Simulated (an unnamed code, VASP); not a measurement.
# EuMn2P2: VASP beside the unnamed code

Aim: how closely do two programs agree when they are given the same cell, functional and k mesh?

Main program and level: unnamed code; plane waves, with VASP 6.6.1 beside it; band structure at LDA, band structure at PBE and band structure at LDA, DFT+U.

## 1. Starting point

It takes space group P-3m1 (No. 164, trigonal). The conventional cell has a = 4.136 Å, b = 4.136 Å, c = 7.005 Å, α = 90.00°, β = 90.00°, γ = 120.00°. Eu has 6 P at 3.08 Å nearest. Nearest to Mn lie 4 P at 2.37 to 2.50 Å. Nearest to P lie 4 Mn at 2.37 to 2.50 Å and 3 Eu at 3.08 Å. Farther neighbours are not listed.

## 2. The unnamed code: band structure, LDA

The unnamed code runs on its default PAW (the set named soft_2) files.

The same path points are solved in both programs, so levels can be compared one by one.

The input, input.yaml:

```yaml
crystal:
  lattice:
    - [4.1359999697, 0.0, 0.0]
    - [-2.0679999848, 3.5818810438, 0.0]
    - [0.0, 0.0, 7.005]
  atoms:
    - { symbol: Eu, position: [0.0, 0.0, 0.0], spin: 7.0 }
    - { symbol: Mn, position: [0.3333333333, 0.6666666667, 0.38322371], spin: -4.0 }
    - { symbol: Mn, position: [0.6666666667, 0.3333333333, 0.61677629], spin: 4.0 }
    - { symbol: P, position: [0.3333333333, 0.6666666667, 0.7214808] }
    - { symbol: P, position: [0.6666666667, 0.3333333333, 0.2785192] }
hamiltonian:
  xc: lda
  pseudopotentials: { kind: paw }
magnetization:
  spin_polarized: true
kpoints:
  mp_grid: { grid: [6, 6, 4] }
  band_path:
    path:
      - [0.0, 0.0, 0.0]
      - [0.14286, 0.0, 0.0]
      - [0.28571, 0.0, 0.0]
      - [0.5, 0.0, 0.0]
      - [0.47619, 0.04762, 0.0]
      - [0.40476, 0.19048, 0.0]
      - [0.35714, 0.28571, 0.0]
      - [0.28571, 0.28571, 0.0]
      - [0.19048, 0.19048, 0.0]
      - [0.04762, 0.04762, 0.0]
      - [0.0, 0.0, 0.0]
      - [0.0, 0.0, 0.14286]
      - [0.0, 0.0, 0.35714]
      - [0.0, 0.0, 0.5]
      - [0.14286, 0.0, 0.5]
      - [0.28571, 0.0, 0.5]
      - [0.5, 0.0, 0.5]
      - [0.47619, 0.04762, 0.5]
      - [0.40476, 0.19048, 0.5]
      - [0.35714, 0.28571, 0.5]
      - [0.33333, 0.33333, 0.5]
      - [0.19048, 0.19048, 0.5]
      - [0.09524, 0.09524, 0.5]
      - [0.5, 0.0, 0.5]
      - [0.5, 0.0, 0.35714]
      - [0.5, 0.0, 0.14286]
      - [0.5, 0.0, 0.0]
      - [0.33333, 0.33333, 0.14286]
      - [0.33333, 0.33333, 0.28571]
      - [0.33333, 0.33333, 0.5]
    npoints: 1
scf:
  occupations: { method: gaussian, width: 0.03 }
  n_extra_bands: 17
output:
  forces: true
  stress: true
  eigenvalues: true
```

Launch:

```
$ dft run input.yaml --threads 2 --pin off --max-ram 4608MiB --backend cpu --events-out ev --progress --plain --runs-dir out
```

Numbers of over 12 decimals in the logs are rounded to 6 here.

Output:

```text
scf.n_extra_bands = 17 over 29 filled bands (N_el = 57.0): the run solves 46 bands
Engine: dft, aarch64-unknown-linux-gnu
Pseudopotentials: kind: paw
Pseudopotential: Eu, paw, valence charge 17, recommended cutoff 420 eV (normal), Eu.paw
Pseudopotential: Mn, paw, valence charge 15, recommended cutoff 420 eV (normal), Mn.paw
Pseudopotential: P, paw, valence charge 5, recommended cutoff 420 eV (normal), P.paw
Functional definition: SPW92
  exchange = slater_x
  correlation = pw_c
Crystal: 5 atoms, lattice volume = 103.777 Å³
Basis set: ecut = 420 eV, 2027 PW (Γ)
Bands: 46, of which v1, the nominal top of the filled ones, is band 29 counted from 1 (28 counted from 0)
Symmetry: 6 space group operations
Space group: P3m1 (ITA 156), of the structure as read, at distance tolerance 4.7e-5 Å
Magnetic group: BNS 156.49 (UNI 1279), of the structure as read, at distance tolerance 4.7e-5 Å
k-points: 24 of 144 (time reversal used)
Non-local potential: Eu, projectors of the file, l = 0: 3, l = 1: 2, l = 2: 2, l = 3: 3
Non-local potential: Mn, projectors of the file, l = 0: 3, l = 1: 2, l = 2: 3, l = 3: 1
Non-local potential: P, projectors of the file, l = 0: 2, l = 1: 2, l = 2: 2
PAW form: soft (Blöchl's): semilocal exchange-correlation on the pseudo side does not see the compensation charge
PAW frozen core: Eu, regenerated for the run's functional, and the local potential with it (the file was generated under x = pbe(κ = 0.804, μ = 0.219515), c = pbe(β = 0.066725))
PAW frozen core: Mn, regenerated for the run's functional, and the local potential with it (the file was generated under x = pbe(κ = 0.804, μ = 0.219515), c = pbe(β = 0.066725))
PAW frozen core: P, regenerated for the run's functional, and the local potential with it (the file was generated under x = pbe(κ = 0.804, μ = 0.219515), c = pbe(β = 0.066725))
PAW one-centre angular grid: Eu, 590 points (default); XC on 64 Gauss nodes
PAW one-centre angular grid: Mn, 590 points (default); XC on 64 Gauss nodes
PAW one-centre angular grid: P, 110 points (default); XC on 64 Gauss nodes
Initial density: superposition of atomic densities (chi_scale 0.1, normalization cell)
Starting moments: Σ|m| = 15 μB on 3 of 5 sites
Initial wavefunctions: pseudopotential atomic-orbital guess
Functional: x = slater, c = lda
SCF iter   1: F=—  HF=-17701.899731 eV  |F-HF|=—  |Δ(HF+E_count)|=         —  Δρ=3.33e-2 (↑3.33e-2 ↓2.70e-2)  dr2=1.91e0  dr2_m=5.58e-1  M=6.820 μB ∫|m|=14.118 μB  β_m=0.30  ethr=3.10e-3  ⟨swp⟩=6.3  Hψ=8950  notcnv=0  defer=3
Mixer restart at iter 1: flushing history
preconditioner: auto → Kerker (q_TF=auto, 2.469 Å⁻¹)  [metal: Δε(μ)=0.011 eV  Ē_g=9.326 eV  σ=0.030 eV  W_gap=0.20  n_scr=22 (ndim 8)  ℏωp=22.8 eV  f_vac=0.000  D(μ)=9.32/eV (n_scr^D=122)]
spin=Collinear: Kerker preconditioning applied to the charge; magnetization (m = ρ↑ − ρ↓) channel mixes plain (no charge-response kernel on spin).
SCF iter   2: F=—  HF=-17701.704636 eV  |F-HF|=—  |Δ(HF+E_count)|=         —  Δρ=2.03e-2 (↑2.03e-2 ↓1.57e-2)  dr2=9.50e-1  dr2_m=1.94e-1  M=6.807 μB ∫|m|=14.192 μB  β_m=0.30  ethr=3.10e-3  ⟨swp⟩=2.8  Hψ=3205  notcnv=0  defer=462
Mixer restart at iter 2: flushing history
SCF iter   3: F=—  HF=-17701.986914 eV  |F-HF|=—  |Δ(HF+E_count)|=   2.82e-1  Δρ=1.61e-2 (↑1.61e-2 ↓1.24e-2)  dr2=6.80e-1  dr2_m=1.15e-1  M=6.812 μB ∫|m|=14.147 μB  β_m=0.65  ethr=1.67e-3  ⟨swp⟩=2.1  Hψ=2583  notcnv=0  defer=469
SCF iter   4: F=—  HF=-17702.667548 eV  |F-HF|=—  |Δ(HF+E_count)|=   6.81e-1  Δρ=1.10e-2 (↑1.10e-2 ↓8.34e-3)  dr2=1.33e-1  dr2_m=6.27e-2  M=6.848 μB ∫|m|=13.952 μB  β_m=0.76  ethr=1.19e-3  ⟨swp⟩=3.4  Hψ=3789  notcnv=0  defer=469
SCF iter   5: F=—  HF=-17702.688067 eV  |F-HF|=—  |Δ(HF+E_count)|=   2.05e-2  Δρ=3.15e-3 (↑3.15e-3 ↓2.69e-3)  dr2=5.78e-2  dr2_m=1.25e-3  M=6.883 μB ∫|m|=14.034 μB  β_m=0.77  ethr=2.33e-4  ⟨swp⟩=3.1  Hψ=4345  notcnv=0  defer=519
SCF iter   6: F=—  HF=-17702.696224 eV  |F-HF|=—  |Δ(HF+E_count)|=   8.16e-3  Δρ=3.13e-3 (↑3.13e-3 ↓2.31e-3)  dr2=2.85e-2  dr2_m=1.91e-3  M=6.922 μB ∫|m|=14.100 μB  β_m=0.88  ethr=1.01e-4  ⟨swp⟩=2.6  Hψ=3276  notcnv=0  defer=519
SCF iter   7: F=—  HF=-17702.707143 eV  |F-HF|=—  |Δ(HF+E_count)|=   1.09e-2  Δρ=2.36e-3 (↑2.36e-3 ↓9.30e-4)  dr2=1.02e-2  dr2_m=1.16e-3  M=6.947 μB ∫|m|=14.152 μB  β_m=0.94  ethr=5.01e-5  ⟨swp⟩=2.3  Hψ=3295  notcnv=0  defer=519
SCF iter   8: F=—  HF=-17702.711801 eV  |F-HF|=—  |Δ(HF+E_count)|=   4.66e-3  Δρ=2.03e-3 (↑2.03e-3 ↓9.26e-4)  dr2=3.09e-3  dr2_m=1.28e-3  M=6.952 μB ∫|m|=14.155 μB  β_m=0.69  ethr=1.79e-5  ⟨swp⟩=2.6  Hψ=3779  notcnv=0  defer=519
SCF iter   9: F=—  HF=-17702.709625 eV  |F-HF|=—  |Δ(HF+E_count)|=   2.18e-3  Δρ=9.07e-4 (↑9.07e-4 ↓6.65e-4)  dr2=7.82e-4  dr2_m=3.83e-4  M=6.958 μB ∫|m|=14.169 μB  β_m=0.85  ethr=5.42e-6  ⟨swp⟩=2.1  Hψ=2813  notcnv=0  defer=519
SCF iter  10: F=—  HF=-17702.709389 eV  |F-HF|=—  |Δ(HF+E_count)|=   2.35e-4  Δρ=3.78e-4 (↑3.78e-4 ↓2.25e-4)  dr2=2.14e-4  dr2_m=3.31e-5  M=6.958 μB ∫|m|=14.169 μB  β_m=0.86  ethr=1.37e-6  ⟨swp⟩=2.0  Hψ=2529  notcnv=0  defer=519
SCF iter  11: F=—  HF=-17702.709333 eV  |F-HF|=—  |Δ(HF+E_count)|=   5.59e-5  Δρ=1.09e-4 (↑1.09e-4 ↓7.77e-5)  dr2=2.68e-5  dr2_m=2.73e-6  M=6.958 μB ∫|m|=14.169 μB  β_m=0.90  ethr=3.75e-7  ⟨swp⟩=2.0  Hψ=3548  notcnv=0  defer=519
SCF iter  12: F=—  HF=-17702.709339 eV  |F-HF|=—  |Δ(HF+E_count)|=   5.29e-6  Δρ=9.91e-5 (↑7.72e-5 ↓9.91e-5)  dr2=2.77e-5  dr2_m=1.03e-6  M=6.957 μB ∫|m|=14.168 μB  β_m=0.76  ethr=4.70e-8  ⟨swp⟩=2.0  Hψ=3405  notcnv=0  defer=519
SCF iter  13: F=—  HF=-17702.709337 eV  |F-HF|=—  |Δ(HF+E_count)|=   2.05e-6  Δρ=3.08e-5 (↑3.08e-5 ↓2.34e-5)  dr2=2.67e-6  dr2_m=2.07e-7  M=6.957 μB ∫|m|=14.168 μB  β_m=0.88  ethr=4.70e-8  ⟨swp⟩=2.0  Hψ=3284  notcnv=0  defer=519
SCF iter  14: F=—  HF=-17702.709338 eV  |F-HF|=—  |Δ(HF+E_count)|=   1.38e-6  Δρ=1.59e-5 (↑1.59e-5 ↓1.06e-5)  dr2=7.25e-7  dr2_m=4.67e-8  M=6.957 μB ∫|m|=14.168 μB  β_m=0.94  ethr=4.69e-9  ⟨swp⟩=2.0  Hψ=3178  notcnv=0  defer=519
SCF iter  15: F=—  HF=-17702.709338 eV  |F-HF|=—  |Δ(HF+E_count)|=   1.04e-7  Δρ=6.69e-6 (↑4.46e-6 ↓6.69e-6)  dr2=1.39e-7  dr2_m=8.34e-9  M=6.957 μB ∫|m|=14.167 μB  β_m=0.97  ethr=1.27e-9  ⟨swp⟩=2.0  Hψ=3171  notcnv=0  defer=519
SCF iter  16: F=—  HF=-17702.709338 eV  |F-HF|=—  |Δ(HF+E_count)|=   1.66e-8  Δρ=2.38e-6 (↑2.29e-6 ↓2.38e-6)  dr2=1.80e-8  dr2_m=2.11e-9  M=6.957 μB ∫|m|=14.167 μB  β_m=0.98  ethr=2.43e-10  ⟨swp⟩=2.1  Hψ=2802  notcnv=0  defer=519
SCF iter  17: F=—  HF=-17702.709338 eV  |F-HF|=—  |Δ(HF+E_count)|=   5.37e-9  Δρ=2.03e-6 (↑2.03e-6 ↓6.84e-7)  dr2=9.80e-9  dr2_m=8.36e-10  M=6.957 μB ∫|m|=14.167 μB  β_m=0.95  ethr=3.16e-11  ⟨swp⟩=2.1  Hψ=2755  notcnv=0  defer=519
SCF iter  18: F=-17702.709338 eV  HF=-17702.709338 eV  |F-HF|=2.10e-8  |Δ(HF+E_count)|=   3.25e-9  Δρ=2.91e-6 (↑2.91e-6 ↓1.28e-6)  dr2=2.21e-8  dr2_m=1.39e-9  M=6.957 μB ∫|m|=14.167 μB  ethr=1.72e-11  ⟨swp⟩=9.8  Hψ=11537  notcnv=0
SCF 1 converged in 18 iterations: F = -17702.709338 eV  dr2 = 2.21e-8
  greatest PAW one-centre occupation: 1.003 electrons in one spin orbital (limit 2), on the Mn atom at site 2 (counted from 0), in its partial waves of l = 1
NSCF: frozen V_eff on 30 k-points
SCF converged after 18 iterations
Magnetization: 6.9569 μB (31.9785 up, 25.0215 down)
Absolute magnetization: 14.1676 μB (∫|ρ↑−ρ↓|, with the PAW one-centre terms)
Spin contamination: 3.4571 ħ² per cell (⟨S²⟩ above its minimum at these occupations)
Per-site moments (μB) at R_I (Å): [(6.692096, 1.271991), (-3.143297, 0.977415), (3.194189, 0.977415), (-0.020144, 0.977415), (-0.00800357, 0.977415)]
Free energy (F): -17702.709338 eV
Harris-Foulkes:  -17702.709338 eV  (|F-HF|=2.10e-8)
Internal energy: -17702.707896 eV  (E = F + TS)
E sigma→0 (E₀):  -17702.708617 eV
Entropy (-TS):   -0.001443 eV (-0.289 meV/atom)
Fermi energy:    10.098549 eV
--- Per-component energies (eV) ---
  E_band       = -603.034273
  E_kinetic    = 1097.245199
  E_local      = -7181.450089  (includes V_loc(G=0)·N_el)
  E_nonlocal   = 1043.164844
  E_hartree    = 2947.105294
  E_xc         = -521.583082
  E_vxc        = -611.852225  (∫ρ·V_xc dr)
  E_paw        = -9755.632244  (= ΣΔE_a)
  E_vpaw       = -844.355232  (= ΣTr[D̂ρ^β])
  E_aug_tail   = -0.000015  (compensation charges beyond the density's cutoff)
  E_ewald      = -5333.695301
  E_core_change = 2.137498  (= ΣΔE_core)
  E_smearing   = -0.001443  (= −TS)
  E_closure    = -0.000000  (closes the sum)
  Σ components = -17702.709338   (vs F -17702.709338, Δ=0.00e0)
--- Forces (eV/Å), atoms counted from 1 ---
  atom   1  Eu     0.00000000    -0.00000000     0.12570533
  atom   2  Mn    -0.00000000    -0.00000000     0.26438346
  atom   3  Mn     0.00000000     0.00000000    -0.45051279
  atom   4  P     -0.00000000     0.00000000    -0.51839981
  atom   5  P      0.00000000    -0.00000000     0.57883200
  max |Σ_I F_I| component: 8.19e-6 eV/Å
--- Stress (GPa, compression-positive) ---
      -12.531789      -0.000000      -0.000000
        0.000000     -12.531789       0.000000
        0.000000       0.000000     -14.033819
  P = ⅓ Tr σ = -13.0325 GPa (-130.325 kbar)
--- Band table (eV; the first three rows and the last of 48) ---
  k-point 0 ↑: bands = [... 25 lower, 9.7332, 9.8286, 9.8286, 9.9073, 9.9242, 10.4287, 10.4287, 10.9188, ... 13 higher]
  k-point 1 ↑: bands = [... 25 lower, 9.7549, 9.8294, 9.8294, 9.9073, 9.9202, 10.2693, 10.2693, 10.9366, ... 13 higher]
  k-point 2 ↑: bands = [... 25 lower, 9.7920, 9.8347, 9.8347, 9.9073, 9.9114, 10.0686, 10.0686, 10.8820, ... 13 higher]
  k-point 23 ↓: bands = [... 25 lower, 10.2985, 10.7643, 10.9640, 11.4987, 11.6357, 13.2571, 13.3613, 13.8044, ... 13 higher]
```

Wall time 54 s (2 threads of Arm Neoverse N1, shared host); peak memory 0.49 GiB.

In the SCF lines HF is the Harris–Foulkes energy and dr2 the Hartree energy of the density residual, in eV; the loop may stop once dr2 is under the threshold and the program's other checks hold. Hψ counts applications of the Hamiltonian.

(Continued in part 2 of 3.)

[Lines on the potential files, build, host, timing and source positions are cut from VASP's logs without a mark.]

[Logs are printed without paths, hosts, clocks, repeated set-up lines and the standing remarks that a program may print on its own settings, such as how far it seeks lower states.]

[Hosts, paths, dates, database ids (printed as entryN), source tags and the programs' standing remarks are cut or masked in the printed files.]
